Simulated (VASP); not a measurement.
# CuTe (Pmmn) in VASP: notebook

The runs below take CuTe through single point, with PBEsol.

All numbers are computed with VASP 6.6.1; they aren't measurements. Logs are shortened: lines on timing, memory, paths and dates and some standing lists are left out, and cuts for length are marked.

**1. The cell of the first run**

Symmetry: Pmmn, No. 59, orthorhombic system. The conventional cell has a = 3.100 Å, b = 4.020 Å, c = 6.860 Å, α = 90.00°, β = 90.00°, γ = 90.00°. Cu (site symmetry mm2) has 4 Te at 2.54 to 2.73 Å and 6 Cu at 2.63 to 3.10 Å within 3.3 Å. Within 3.3 Å of Te (site symmetry mm2) lie 4 Cu at 2.54 to 2.73 Å and 2 Te at 3.10 Å.

**2. Single point, PBEsol**

Input file INCAR:

```
SYSTEM = CuTe
ALGO = Normal ; EDIFF = 1E-7
ENCUT = 520 ; GGA = PS
ISIF = 2 ; ISMEAR = 0
LASPH = .True. ; LCHARG = .False.
LREAL = .False. ; LWAVE = .False.
NBANDS = 25 ; NELM = 80
PREC = Accurate ; SIGMA = 0.1
```

Input file KPOINTS:

```
k-points
0
Gamma
  14 10 6
  0 0 0
```

Input file POSCAR:

```
CuTe
1.0
    3.1000000000      0.0000000000      0.0000000000
    0.0000000000      4.0200000000      0.0000000000
    0.0000000000      0.0000000000      6.8600000000
Cu Te
2 2
Direct
    0.0000000000      0.5000000000      0.4490000000
    0.5000000000      0.0000000000      0.5510000000
    0.0000000000      0.0000000000      0.2230000000
    0.5000000000      0.5000000000      0.7770000000
```

Potentials or basis: VASP PAW PBE potentials, release 64 (Cu, Te).

Started as:

```console
> cat potpaw_PBE.64/Cu/POTCAR potpaw_PBE.64/Te/POTCAR > POTCAR
> mpirun -np 1 vasp_std > vasp.out
```

OUTCAR:

```text
SYSTEM = CuTe
   EDIFF = 1E-7
   ENCUT = 520
   GGA = PS
   ISIF = 2
   ISMEAR = 0
   LASPH = .True.
   LREAL = .False.
   NELM = 80
   PREC = Accurate

 ion  position               nearest neighbor table
   1  0.000  0.500  0.449-   3 2.54   3 2.54   2 2.63   2 2.63   2 2.63   2 2.63   4 2.73   4 2.73

   2  0.500  0.000  0.551-   4 2.54   4 2.54   1 2.63   1 2.63   1 2.63   1 2.63   3 2.73   3 2.73

   3  0.000  0.000  0.223-   1 2.54   1 2.54   2 2.73   2 2.73
   4  0.500  0.500  0.777-   2 2.54   2 2.54   1 2.73   1 2.73

  LATTYP: Found a simple orthorhombic cell.
 ALAT       =     3.1000000000
 B/A-ratio  =     1.2967741935
 C/A-ratio  =     2.2129032258

  Lattice vectors:

 A1 = (   3.1000000000,   0.0000000000,   0.0000000000)
 A2 = (   0.0000000000,   4.0200000000,   0.0000000000)
 A3 = (   0.0000000000,   0.0000000000,   6.8600000000)

Analysis of symmetry for initial positions (statically):
=====================================================================
 Subroutine PRICEL returns:
 Original cell was already a primitive cell.

 Routine SETGRP: Setting up the symmetry group for a
 simple orthorhombic supercell.

 Subroutine GETGRP returns: Found  8 space group operations
 (whereof  4 operations were pure point group operations)
 out of a pool of  8 trial point group operations.

The static configuration has the point symmetry C_2v.
 The point group associated with its full space group is D_2h.

Analysis of symmetry for dynamics (positions and initial velocities):
=====================================================================
 Subroutine PRICEL returns:
 Original cell was already a primitive cell.

 Routine SETGRP: Setting up the symmetry group for a
 simple orthorhombic supercell.

 Subroutine GETGRP returns: Found  8 space group operations
 (whereof  4 operations were pure point group operations)
 out of a pool of  8 trial point group operations.

The dynamic configuration has the point symmetry C_2v.
 The point group associated with its full space group is D_2h.

 Subroutine INISYM returns: Found  8 space group operations
 (whereof  4 operations are pure point group operations),
 and found     1 'primitive' translations

----------------------------------------------------------------------------------------

                                     Primitive cell

  volume of cell :      85.4893

  direct lattice vectors                    reciprocal lattice vectors
     3.100000000  0.000000000  0.000000000     0.322580645  0.000000000  0.000000000
     0.000000000  4.020000000  0.000000000     0.000000000  0.248756219  0.000000000
     0.000000000  0.000000000  6.860000000     0.000000000  0.000000000  0.145772595

  length of vectors
     3.100000000  4.020000000  6.860000000     0.322580645  0.248756219  0.145772595

  position of ions in fractional coordinates (direct lattice)
     0.000000000  0.500000000  0.449000000
     0.500000000  0.000000000  0.551000000
     0.000000000  0.000000000  0.223000000
     0.500000000  0.500000000  0.777000000

  ion indices of the primitive-cell ions
   primitive index   ion index
                 1           1
                 2           2
                 3           3
                 4           4

----------------------------------------------------------------------------------------

 KPOINTS: k-points

Automatic generation of k-mesh.
 Grid dimensions read from file:
 generate k-points for:   14   10    6

 Generating k-lattice:

  Cartesian coordinates                     Fractional coordinates (reciprocal lattice)
     0.023041475  0.000000000  0.000000000     0.071428571  0.000000000  0.000000000
     0.000000000  0.024875622  0.000000000     0.000000000  0.100000000  0.000000000
     0.000000000  0.000000000  0.024295432     0.000000000  0.000000000  0.166666667

  Length of vectors
     0.023041475  0.024875622  0.024295432

  Shift w.r.t. Gamma in fractional coordinates (k-lattice)
     0.000000000  0.000000000  0.000000000

 Subroutine IBZKPT returns following result:
 ===========================================

 Found    192 irreducible k-points:

 Following reciprocal coordinates:
            Coordinates               Weight
  0.000000  0.000000  0.000000      1.000000
  0.071429  0.000000  0.000000      2.000000
  0.142857  0.000000  0.000000      2.000000
  0.214286  0.000000  0.000000      2.000000
  0.285714  0.000000  0.000000      2.000000
  0.357143  0.000000  0.000000      2.000000
[... 16 lines left out ...]
  0.428571  0.200000  0.000000      4.000000
  0.500000  0.200000  0.000000      2.000000
 [... further k-points ...]
   k-points           NKPTS =    192   k-points in BZ     NKDIM =    192   number of bands    NBANDS=     25
   number of dos      NEDOS =    301   number of ions     NIONS =      4
   total plane-waves  NPLWV =  38880
   dimension x,y,z NGX =    24 NGY =   30 NGZ =   54
   dimension x,y,z NGXF=    48 NGYF=   60 NGZF=  108
   ions per type =               2   2
   NGX,Y,Z   is equivalent  to a cutoff of  12.87, 12.41, 13.09 a.u.
   NGXF,Y,Z  is equivalent  to a cutoff of  25.74, 24.81, 26.17 a.u.
 SYSTEM =  CuTe
   PREC   = accura    normal or accurate (medium, high low for compatibility)
   ISTART =      0    job   : 0-new  1-cont  2-samecut
   ICHARG =      2    charge: 1-file 2-atom 10-const
   ISPIN  =      1    spin polarized calculation?
   LNONCOLLINEAR =      F non collinear calculations
   LSORBIT =      F    spin-orbit coupling
   LASPH  =      T    aspherical Exc in radial PAW
   ENCUT  =  520.0 eV  38.22 Ry    6.18 a.u.   5.76  7.47 12.76*2*pi/ulx,y,z
   NELM   =     80;   NELMIN=  2; NELMDL= -5     # of ELM steps
   EDIFF  = 0.1E-06   stopping-criterion for ELM
   LREAL  =      F    real-space projection
   EDIFFG = 0.1E-05   stopping-criterion for IOM
   NSW    =      0    number of steps for IOM
   IBRION =     -1    ionic relax: 0-MD 1-quasi-New 2-CG
   NFREE  =      0    steps in history (QN), initial steepest desc. (CG)
   ISIF   =      2    stress and relaxation
   ISYM   =      2    0-nonsym 1-usesym 2-fastsym
   POTIM  = 0.5000    time-step for ionic-motion
   TEBEG  =    0.0;   TEEND  =   0.0 temperature during run
   PSTRESS=    0.0 pullay stress
   NELECT =      34.0000    total number of electrons
   NUPDOWN=      -1.0000    fix difference up-down
   EMIN   =  10.00;   EMAX   =-10.00  energy-range for DOS
   EFERMI =   0.00;   METHOD = LEGACY
   ISMEAR =     0;   SIGMA  =   0.10  broadening in eV -4-tet -1-fermi 0-gaus
   EFERMI_NEDOS =   21; number of points for ismear=-14 and -15
   IALGO  =     38    algorithm
   IMIX   =      4    mixing-type and parameters
     AMIX     =   0.40;   BMIX     =  1.00
     AMIX_MAG =   1.60;   BMIX_MAG =  1.00
  volume/ion in A,a.u.               =      21.37       144.23
  Fermi-wavevector in a.u.,A,eV,Ry     =   1.203919  2.275077 19.720562  1.449420
  Thomas-Fermi vector in A             =   2.339659
   LORBIT       =      0    0 simple, 1 ext, 2 COOP (PROOUT), +10 PAW based schemes
   GGA     = PS    functional components
   LHFCALC =     F    Hartree Fock is set to
   AEXX    =    0.0000 exact exchange contribution
   IVDW    =     0    specifies the selected vdW correction
   LEPSILON=     F    determine dielectric tensor
   LRPA    =     F    only Hartree local field effects (RPA)
 non-spin polarized calculation
 Gauss-broadening in eV      SIGMA  =   0.10
  energy-cutoff  :      520.00
  volume of cell :       85.49
 maximum number of plane-waves:      2322
 NGX is ok and might be reduce to    24
   NGX = 11   NGY = 15   NGZ = 25

 number of electron      34.0000022 magnetization

 Free energy of the ion-electron system (eV)
  ---------------------------------------------------
  ext. energy  EPLUGINS =         0.00000000
  ---------------------------------------------------
  free energy    TOTEN  =       -15.86062476 eV

  energy without entropy =      -15.85225900  energy(sigma->0) =      -15.85644188

 E-fermi :   6.9275     XC(G=0): -10.4929

 val. band max:        6.9250899649   @ k =   0.4286   0.1000   0.5000
 cond. band min:       6.9290275729   @ k =   0.2143   0.3000   0.3333
 fundamental gap:      0.0039376080
 Fermi energy:         6.9275372329

 k-point     1 :       0.0000    0.0000    0.0000
  band No.  band energies     occupation
      1      -6.4776      2.00000
      2      -5.3731      2.00000
      3       0.1040      2.00000
      4       2.5545      2.00000
      5       2.5914      2.00000
      6       3.4895      2.00000
[... 17 lines left out ...]
     24      14.6715      0.00000
     25      15.5454      0.00000

 k-point     2 :       0.0714    0.0000    0.0000
  band No.  band energies     occupation
      1      -6.4049      2.00000
      2      -5.3079      2.00000
      3       0.1784      2.00000
      4       2.5748      2.00000
      5       2.6139      2.00000
      6       3.4915      2.00000
[... 17 lines left out ...]
     24      15.0667      0.00000
     25      15.2911      0.00000

 k-point     3 :       0.1429    0.0000    0.0000
  band No.  band energies     occupation
      1      -6.1886      2.00000
      2      -5.1162      2.00000
      3       0.3977      2.00000
      4       2.6261      2.00000
      5       2.6773      2.00000
      6       3.4996      2.00000
[... 17 lines left out ...]
     24      14.7256      0.00000
     25      16.9337      0.00000

 k-point     4 :       0.2143    0.0000    0.0000
  band No.  band energies     occupation
      1      -5.8362      2.00000
      2      -4.8113      2.00000
      3       0.7487      2.00000
      4       2.6751      2.00000
      5       2.7700      2.00000
      6       3.4131      2.00000
[... 17 lines left out ...]
     24      15.0672      0.00000
     25      16.7919      0.00000
[... 477 lines left out ...]
 k-point    22 :       0.3571    0.2000    0.0000
  band No.  band energies     occupation
      1      -4.6050      2.00000
      2      -3.9369      2.00000
      3       1.8028      2.00000
      4       1.9494      2.00000
      5       2.1453      2.00000
      6       2.9813      2.00000
[... 17 lines left out ...]
     24      13.7453      0.00000
     25      14.3433      0.00000

 k-point    23 :       0.4286    0.2000    0.0000
  band No.  band energies     occupation
      1      -4.0599      2.00000
      2      -3.6492      2.00000
      3       1.1710      2.00000
      4       1.4336      2.00000
      5       2.4166      2.00000
      6       2.8728      2.00000
[... 17 lines left out ...]
     24      14.2188      0.00000
     25      14.3384      0.00000

 k-point    24 :       0.5000    0.2000    0.0000
  band No.  band energies     occupation
      1      -3.6805      2.00000
      2      -3.6805      2.00000
      3       1.0295      2.00000
      4       1.0295      2.00000
      5       2.7013      2.00000
      6       2.7013      2.00000
[... 17 lines left out ...]
     24      14.2137      0.00000
     25      14.5325      0.00000

 [... further k-points ...]

------------------------ aborting loop because EDIFF is reached ----------------------------------------

  FORCE on cell =-STRESS in cart. coord.  units (eV):
  Direction    XX          YY          ZZ          XY          YZ          ZX
  --------------------------------------------------------------------------------------
  -------------------------------------------------------------------------------------
  Total        0.9543723      0.6445879      1.2014545      0.0000000      0.0000000      0.0000000
  in kB       17.8861360     12.0803882     22.5167671      0.0000000      0.0000000      0.0000000
  external PRESSURE =      17.4944304 kB  Pullay stress =       0.0000000 kB

 VOLUME and BASIS-vectors are now :
 -----------------------------------------------------------------------------
  energy-cutoff  :      520.00
  volume of cell :       85.49
      direct lattice vectors                 reciprocal lattice vectors
     3.100000000  0.000000000  0.000000000     0.322580645  0.000000000  0.000000000
     0.000000000  4.020000000  0.000000000     0.000000000  0.248756219  0.000000000
     0.000000000  0.000000000  6.860000000     0.000000000  0.000000000  0.145772595

 POSITION                                       TOTAL-FORCE (eV/Angst)
 -----------------------------------------------------------------------------------
      0.00000      2.01000      3.08014         0.000000      0.000000      0.276665
      1.55000      0.00000      3.77986         0.000000      0.000000     -0.276665
      0.00000      0.00000      1.52978         0.000000      0.000000     -0.309083
      1.55000      2.01000      5.33022         0.000000      0.000000      0.309083
 -----------------------------------------------------------------------------------
    total drift:                                0.000000      0.000000      0.000000

  FREE ENERGIE OF THE ION-ELECTRON SYSTEM (eV)
  ---------------------------------------------------
  free  energy   TOTEN  =       -15.8606247610 eV

  energy  without entropy=      -15.8522589951  energy(sigma->0) =      -15.85644188
```

Run time: 3.6 min. Hardware: 1 thread of AMD EPYC 9R45 (Zen 5), shared host; peak memory 0.43 GiB.

Results:

```yaml
Free_energy: -15.8606 eV
Pressure: 1.7 GPa
Largest_force: 0.309 eV/Å
Band_gap_on_the_k_mesh: zero (bands 17 and 18 overlap by 4.98 eV)
```

Forces in eV/Å, atoms in the order of the input:
```
Cu   0.000  0.000  0.277
Cu   0.000  0.000 -0.277
Te   0.000  0.000 -0.309
Te   0.000  0.000  0.309
```

Stress tensor (GPa, compression positive):
```
1.79 0.00 0.00
0.00 1.21 0.00
0.00 0.00 2.25
```

Levels at points of the mesh, in eV from the Fermi level:
| k point | band 14 | band 15 | band 16 | band 17 | band 18 | band 19 | band 20 | band 21 |
| --- | --- | --- | --- | --- | --- | --- | --- | --- |
| (0.00, 0.00, 0.00) | -1.95 | -0.88 | 0.36 | 1.71 | 2.04 | 2.51 | 3.57 | 3.84 |
| (0.50, 0.00, 0.00) | -2.41 | -1.33 | -1.33 | 0.62 | 0.62 | 3.36 | 3.36 | 5.33 |
| (0.00, 0.50, 0.00) | -2.40 | -2.29 | -2.29 | 3.29 | 3.29 | 4.53 | 4.53 | 6.19 |
| (0.50, 0.50, 0.00) | -2.18 | -1.77 | -1.77 | -1.66 | -1.66 | 2.20 | 2.20 | 2.54 |
| (0.00, 0.00, 0.50) | -2.09 | -1.95 | -0.36 | 2.39 | 2.55 | 3.05 | 3.06 | 4.72 |
| (0.50, 0.00, 0.50) | -2.30 | -0.55 | -0.55 | 0.64 | 0.64 | 1.58 | 1.58 | 5.51 |
| (0.00, 0.50, 0.50) | -2.40 | -1.84 | -1.84 | 1.77 | 1.77 | 3.31 | 3.31 | 8.44 |
| (0.50, 0.50, 0.50) | -2.26 | -2.01 | -2.01 | -1.51 | -1.51 | 3.57 | 3.57 | 3.85 |

Caveat: the PAW data sets were made with another functional, which shifts forces and pressure a little; spin-orbit coupling is left out, which moves the levels of the heavy elements; this functional lacks dispersion, which binds layers or chains, so the pressure and a relaxed spacing across them are unreliable.

**3. Single point, PBEsol**

Input file INCAR:

```
ALGO     = Normal         # electronic algorithm
EDIFF    = 1E-6           # SCF threshold, eV
ENCUT    = 520            # plane-wave cutoff, eV
GGA      = PS             # functional
ISIF     = 2              # what is computed and relaxed
ISMEAR   = 0              # smearing method
LASPH    = T              # aspherical terms in the spheres
LCHARG   = F              # write CHGCAR
LREAL    = F              # projectors in reciprocal space
LWAVE    = F              # write WAVECAR
NBANDS   = 25             # bands
NELM     = 100            # most SCF steps
PREC     = Accurate       # precision mode
SIGMA    = 0.1            # smearing width, eV
```

Input file KPOINTS:

```
k-points
0
Gamma
  14 10 6
```

POSCAR is that of step 2.

Potentials or basis: VASP PAW PBE potentials, release 64 (Cu, Te).

Started as:

```console
> cat potpaw_PBE.64/Cu/POTCAR potpaw_PBE.64/Te/POTCAR > POTCAR
> mpirun -np 1 vasp_std > vasp.out
```

It took 3.2 min on 1 thread of AMD EPYC 9R45 (Zen 5), shared host; peak memory 0.43 GiB.

The run converged. Its results:

```
Free energy            : -15.8606 eV
Pressure               : 1.6 GPa
Largest force          : 0.309 eV/Å
Band gap on the k mesh : zero (bands 17 and 18 overlap by 4.98 eV)
```

Forces on the atoms (eV/Å):
```
Cu   0.000  0.000  0.277
Cu   0.000  0.000 -0.277
Te   0.000  0.000 -0.309
Te   0.000  0.000  0.309
```

Stress tensor (GPa, compression positive):
```
1.67 0.00 0.00
0.00 1.08 0.00
0.00 0.00 2.12
```

Levels at points of the mesh, in eV from the Fermi level:
```csv
k point,band 15,band 16,band 17,band 18,band 19,band 20
"(0.00, 0.00, 0.00)",-0.88,0.36,1.71,2.04,2.51,3.57
"(0.50, 0.00, 0.00)",-1.33,-1.33,0.62,0.62,3.36,3.36
"(0.00, 0.50, 0.00)",-2.29,-2.29,3.29,3.29,4.53,4.53
"(0.50, 0.50, 0.00)",-1.77,-1.77,-1.66,-1.66,2.20,2.20
"(0.00, 0.00, 0.50)",-1.95,-0.36,2.39,2.55,3.05,3.06
"(0.50, 0.00, 0.50)",-0.55,-0.55,0.64,0.64,1.58,1.58
"(0.00, 0.50, 0.50)",-1.84,-1.84,1.77,1.77,3.31,3.31
"(0.50, 0.50, 0.50)",-2.01,-2.01,-1.51,-1.51,3.57,3.57
```

Caveat: the PAW data sets were made with another functional, which shifts forces and pressure a little; spin-orbit coupling is left out, which moves the levels of the heavy elements; this functional lacks dispersion, which binds layers or chains, so the pressure and a relaxed spacing across them are unreliable.
